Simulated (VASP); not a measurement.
# Ba2IBrF2 (P4mm) in VASP: single point with r2SCAN

Aim: the single point of Ba2IBrF2 with r2SCAN.

Everything below comes from runs of VASP 6.6.1. Logs are shortened: lines on timing, memory, paths and dates and some standing lists are left out, and cuts for length are marked.

### 1 The cell of the first run

Symmetry: P4mm, No. 99, tetragonal system. The conventional cell has a = 4.575 Å, b = 4.575 Å, c = 7.969 Å, α = 90.00°, β = 90.00°, γ = 90.00°. Within 3.6 Å of Ba (site symmetry 4mm) lie 4 F at 2.65 Å and 4 I at 3.59 Å. Ba (site symmetry 4mm) has 4 F at 2.71 Å and 4 Br at 3.42 Å and 1 I at 3.64 Å within 3.7 Å. I (site symmetry 4mm) has 6 Ba at 3.59 to 4.33 Å and 4 F at 3.68 Å and 4 Br at 4.10 Å and 4 I at 4.58 Å within 4.7 Å. Br (site symmetry 4mm) has 6 Ba at 3.42 to 4.06 Å and 4 F at 3.44 Å and 4 I at 4.10 Å and 4 Br at 4.58 Å within 4.6 Å. Within 3.5 Å of F (site symmetry 2mm) lie 4 Ba at 2.65 to 2.71 Å and 4 F at 3.24 Å and 2 Br at 3.44 Å.

### 2 Single point, r2SCAN

Contents of POSCAR:

```
Ba2IBrF2
1.0
    4.5752273070      0.0000000000      0.0000000000
    0.0000000000      4.5752273070      0.0000000000
    0.0000000000      0.0000000000      7.9690109087
Ba I Br F
2 1 1 2
Direct
    0.5000000000      0.5000000000      0.8365790538
    0.0000000000      0.0000000000      0.1856536805
    0.0000000000      0.0000000000      0.6423392938
    0.5000000000      0.5000000000      0.3267486929
    0.5000000000      0.0000000000      0.0043396395
    0.0000000000      0.5000000000      0.0043396395
```

Contents of INCAR.step1:

```
ALGO     = Normal         # electronic algorithm
EDIFF    = 1E-4           # SCF threshold, eV
ENCUT    = 520            # plane-wave cutoff, eV
GGA      = PE             # functional
ISMEAR   = 0              # smearing method
LASPH    = True           # aspherical terms in the spheres
LCHARG   = False          # write CHGCAR
LREAL    = False          # projectors in reciprocal space
LWAVE    = True           # write WAVECAR
NBANDS   = 33             # bands
NELM     = 60             # most SCF steps
PREC     = Accurate       # precision mode
SIGMA    = 0.01           # smearing width, eV
```

Contents of INCAR.step2:

```
ALGO     = Normal         # electronic algorithm
EDIFF    = 1E-7           # SCF threshold, eV
ENCUT    = 520            # plane-wave cutoff, eV
ISIF     = 2              # what is computed and relaxed
ISMEAR   = 0              # smearing method
ISTART   = 1            
LASPH    = True           # aspherical terms in the spheres
LCHARG   = True           # write CHGCAR
LELF     = True           # ELF
LMIXTAU  = True         
LREAL    = False          # projectors in reciprocal space
LVHAR    = True         
LWAVE    = False          # write WAVECAR
METAGGA  = R2SCAN         # meta-GGA
NBANDS   = 33             # bands
NELM     = 60             # most SCF steps
PREC     = Accurate       # precision mode
SIGMA    = 0.01           # smearing width, eV
```

Contents of KPOINTS:

```
k-points
0
Gamma
  6 6 4
```

Potentials or basis: VASP PAW PBE potentials, release 64 (Ba_sv, I, Br, F).

Launch:

```sh
$ cat potpaw_PBE.64/Ba_sv/POTCAR potpaw_PBE.64/I/POTCAR potpaw_PBE.64/Br/POTCAR potpaw_PBE.64/F/POTCAR > POTCAR
$ cp INCAR.step1 INCAR
$ mpirun -np 1 vasp_std > vasp.out
$ cp INCAR.step2 INCAR
$ mpirun -np 1 vasp_std > vasp.out
```

OUTCAR:

```text
EDIFF = 1E-7
   ENCUT = 520
   ISIF = 2
   ISMEAR = 0
   ISTART = 1
   LASPH = True
   LREAL = False
   METAGGA = R2SCAN
   NELM = 60
   PREC = Accurate

 ion  position               nearest neighbor table
   1  0.500  0.500  0.837-   5 2.65   6 2.65   5 2.65   6 2.65   3 3.59   3 3.59   3 3.59   3 3.59
                             2 4.27   2 4.27   2 4.27   2 4.27
   2  0.000  0.000  0.186-   5 2.71   6 2.71   6 2.71   5 2.71   4 3.42   4 3.42   4 3.42   4 3.42
                             3 3.64   1 4.27   1 4.27   1 4.27   1 4.27
   3  0.000  0.000  0.642-   1 3.59   1 3.59   1 3.59   1 3.59   2 3.64
   4  0.500  0.500  0.327-   2 3.42   2 3.42   2 3.42   2 3.42
   5  0.500  0.000  0.004-   1 2.65   1 2.65   2 2.71   2 2.71
   6  0.000  0.500  0.004-   1 2.65   1 2.65   2 2.71   2 2.71

  LATTYP: Found a simple tetragonal cell.
 ALAT       =     4.5752273070
 C/A-ratio  =     1.7417737686

  Lattice vectors:

 A1 = (   4.5752273070,   0.0000000000,   0.0000000000)
 A2 = (   0.0000000000,   4.5752273070,   0.0000000000)
 A3 = (   0.0000000000,   0.0000000000,   7.9690109087)

Analysis of symmetry for initial positions (statically):
=====================================================================
 Subroutine PRICEL returns:
 Original cell was already a primitive cell.

 Routine SETGRP: Setting up the symmetry group for a
 simple tetragonal supercell.

 Subroutine GETGRP returns: Found  8 space group operations
 (whereof  8 operations were pure point group operations)
 out of a pool of 16 trial point group operations.

The static configuration has the point symmetry C_4v.

Analysis of symmetry for dynamics (positions and initial velocities):
=====================================================================
 Subroutine PRICEL returns:
 Original cell was already a primitive cell.

 Routine SETGRP: Setting up the symmetry group for a
 simple tetragonal supercell.

 Subroutine GETGRP returns: Found  8 space group operations
 (whereof  8 operations were pure point group operations)
 out of a pool of 16 trial point group operations.

The dynamic configuration has the point symmetry C_4v.

 Subroutine INISYM returns: Found  8 space group operations
 (whereof  8 operations are pure point group operations),
 and found     1 'primitive' translations

[... 102 lines left out ...]
   EDIFF  = 0.1E-06   stopping-criterion for ELM
   LREAL  =      F    real-space projection
   EDIFFG = 0.1E-05   stopping-criterion for IOM
   NSW    =      0    number of steps for IOM
   IBRION =     -1    ionic relax: 0-MD 1-quasi-New 2-CG
   NFREE  =      0    steps in history (QN), initial steepest desc. (CG)
   ISIF   =      2    stress and relaxation
   ISYM   =      2    0-nonsym 1-usesym 2-fastsym
   POTIM  = 0.5000    time-step for ionic-motion
   TEBEG  =    0.0;   TEEND  =   0.0 temperature during run
   PSTRESS=    0.0 pullay stress
   NELECT =      48.0000    total number of electrons
   NUPDOWN=      -1.0000    fix difference up-down
   EMIN   =  10.00;   EMAX   =-10.00  energy-range for DOS
   EFERMI =   0.00;   METHOD = LEGACY
   ISMEAR =     0;   SIGMA  =   0.01  broadening in eV -4-tet -1-fermi 0-gaus
   EFERMI_NEDOS =   21; number of points for ismear=-14 and -15
   IALGO  =     38    algorithm
   IMIX   =      4    mixing-type and parameters
     AMIX     =   0.40;   BMIX     =  1.00
     AMIX_MAG =   1.60;   BMIX_MAG =  1.00
  volume/ion in A,a.u.               =      27.80       187.62
  Fermi-wavevector in a.u.,A,eV,Ry     =   1.080800  2.042416 15.893354  1.168129
  Thomas-Fermi vector in A             =   2.216800
   LORBIT       =      0    0 simple, 1 ext, 2 COOP (PROOUT), +10 PAW based schemes
   METAGGA = R2SCAN    functional components
   LHFCALC =     F    Hartree Fock is set to
   AEXX    =    0.0000 exact exchange contribution
   IVDW    =     0    specifies the selected vdW correction
   LEPSILON=     F    determine dielectric tensor
   LRPA    =     F    only Hartree local field effects (RPA)
 non-spin polarized calculation
 Gauss-broadening in eV      SIGMA  =   0.01
  energy-cutoff  :      520.00
  volume of cell :      166.81
 maximum number of plane-waves:      4524
 NGX is ok and might be reduce to    36
   NGX = 17   NGY = 17   NGZ = 29

 number of electron      48.0000036 magnetization

 Free energy of the ion-electron system (eV)
  ---------------------------------------------------
  ext. energy  EPLUGINS =         0.00000000
  ---------------------------------------------------
  free energy    TOTEN  =      -116.56908780 eV

  energy without entropy =     -116.56908780  energy(sigma->0) =     -116.56908780

 E-fermi :   0.7237     XC(G=0):  -9.1555

 val. band max:        0.6062482449   @ k =   0.0000   0.0000   0.0000
 cond. band min:       5.5347294722   @ k =   0.0000   0.0000   0.0000
 fundamental gap:      4.9284812273
 Fermi energy:         0.7236918552

 k-point     1 :       0.0000    0.0000    0.0000
  band No.  band energies     occupation
      1     -25.8418      2.00000
      2     -25.6552      2.00000
      3     -22.1838      2.00000
      4     -22.1379      2.00000
      5     -12.6808      2.00000
      6     -10.8156      2.00000
[... 853 lines left out ...]
     32       8.3099      0.00000
     33       8.3156      0.00000

 [... further k-points ...]

------------------------ aborting loop because EDIFF is reached ----------------------------------------

  FORCE on cell =-STRESS in cart. coord.  units (eV):
  Direction    XX          YY          ZZ          XY          YZ          ZX
  --------------------------------------------------------------------------------------
  -------------------------------------------------------------------------------------
  Total        0.6369864      0.6369864      0.4677516      0.0000000      0.0000000     -0.0000000
  in kB        6.1180212      6.1180212      4.4925824      0.0000000      0.0000000     -0.0000000
  external PRESSURE =       5.5762083 kB  Pullay stress =       0.0000000 kB

 VOLUME and BASIS-vectors are now :
 -----------------------------------------------------------------------------
  energy-cutoff  :      520.00
  volume of cell :      166.81
      direct lattice vectors                 reciprocal lattice vectors
     4.575227307  0.000000000  0.000000000     0.218568375  0.000000000  0.000000000
     0.000000000  4.575227307  0.000000000     0.000000000  0.218568375  0.000000000
     0.000000000  0.000000000  7.969010909     0.000000000  0.000000000  0.125486087

 POSITION                                       TOTAL-FORCE (eV/Angst)
 -----------------------------------------------------------------------------------
      2.28761      2.28761      6.66671        -0.000000     -0.000000     -0.129532
      0.00000      0.00000      1.47948        -0.000000     -0.000000      0.096591
      0.00000      0.00000      5.11881        -0.000000     -0.000000     -0.020126
      2.28761      2.28761      2.60386        -0.000000      0.000000      0.021373
      2.28761      0.00000      0.03458        -0.000000      0.000000      0.015847
      0.00000      2.28761      0.03458         0.000000     -0.000000      0.015847
 -----------------------------------------------------------------------------------
    total drift:                                0.000000     -0.000000     -0.000118

  FREE ENERGIE OF THE ION-ELECTRON SYSTEM (eV)
  ---------------------------------------------------
  free  energy   TOTEN  =      -116.5690877962 eV

  energy  without entropy=     -116.5690877962  energy(sigma->0) =     -116.56908780
```

OUTCAR.step1:

```text
EDIFF = 1E-4
   ENCUT = 520
   GGA = PE
   ISMEAR = 0
[... 1104 lines left out ...]
      0.00000      0.00000      5.11881         0.000000     -0.000000     -0.070888
      2.28761      2.28761      2.60386         0.000000     -0.000000      0.086152
      2.28761      0.00000      0.03458         0.000000     -0.000000      0.006178
      0.00000      2.28761      0.03458         0.000000      0.000000      0.006178
 -----------------------------------------------------------------------------------
    total drift:                                0.000000     -0.000000     -0.000250

  FREE ENERGIE OF THE ION-ELECTRON SYSTEM (eV)
  ---------------------------------------------------
  free  energy   TOTEN  =       -28.4350103119 eV

  energy  without entropy=      -28.4350103119  energy(sigma->0) =      -28.43501031
```

OSZICAR.step1:

```text
N       E                     dE             d eps       ncg     rms          rms(c)
DAV:   1     0.352297082879E+03    0.35230E+03   -0.22010E+04  1980   0.128E+03
DAV:   2    -0.347613997617E+01   -0.35577E+03   -0.34211E+03  2700   0.268E+02
DAV:   3    -0.296717063764E+02   -0.26196E+02   -0.26050E+02  2446   0.797E+01
DAV:   4    -0.305954800213E+02   -0.92377E+00   -0.92261E+00  3134   0.123E+01
DAV:   5    -0.306028278676E+02   -0.73478E-02   -0.73442E-02  2424   0.127E+00    0.960E+00
DAV:   6    -0.284554314407E+02    0.21474E+01   -0.83178E+00  2419   0.177E+01    0.480E+00
DAV:   7    -0.284487289719E+02    0.67025E-02   -0.86273E-01  2671   0.468E+00    0.268E+00
DAV:   8    -0.284331621279E+02    0.15567E-01   -0.16946E-01  2377   0.256E+00    0.632E-01
DAV:   9    -0.284326752971E+02    0.48683E-03   -0.46043E-02  2608   0.124E+00    0.203E-01
DAV:  10    -0.284344471555E+02   -0.17719E-02   -0.53889E-03  2413   0.398E-01    0.120E-01
DAV:  11    -0.284349027214E+02   -0.45557E-03   -0.66131E-04  2544   0.131E-01    0.455E-02
DAV:  12    -0.284350067871E+02   -0.10407E-03   -0.32256E-04  2157   0.105E-01    0.278E-02
DAV:  13    -0.284350103119E+02   -0.35248E-05   -0.74433E-05  1488   0.515E-02
   1 F= -.28435010E+02 E0= -.28435010E+02  d E =-.390904E-36
```

It took 19 min on 1 thread of AMD EPYC, shared host; peak memory 0.37 GiB.

What came out:

| Item | Value |
| --- | --- |
| Free energy | -116.5691 eV |
| Pressure | 0.6 GPa |
| Largest force | 0.130 eV/Å |
| Band gap on the k mesh | 4.93 eV |

Forces on the atoms (eV/Å):
```
Ba   0.000  0.000 -0.130
Ba   0.000  0.000  0.097
I    0.000  0.000 -0.020
Br   0.000  0.000  0.021
F    0.000  0.000  0.016
F    0.000  0.000  0.016
```

Caveat: the PAW data sets were made with another functional, which shifts forces and pressure a little; spin-orbit coupling is left out, which moves the levels of the heavy elements. A k mesh can miss the band edges.
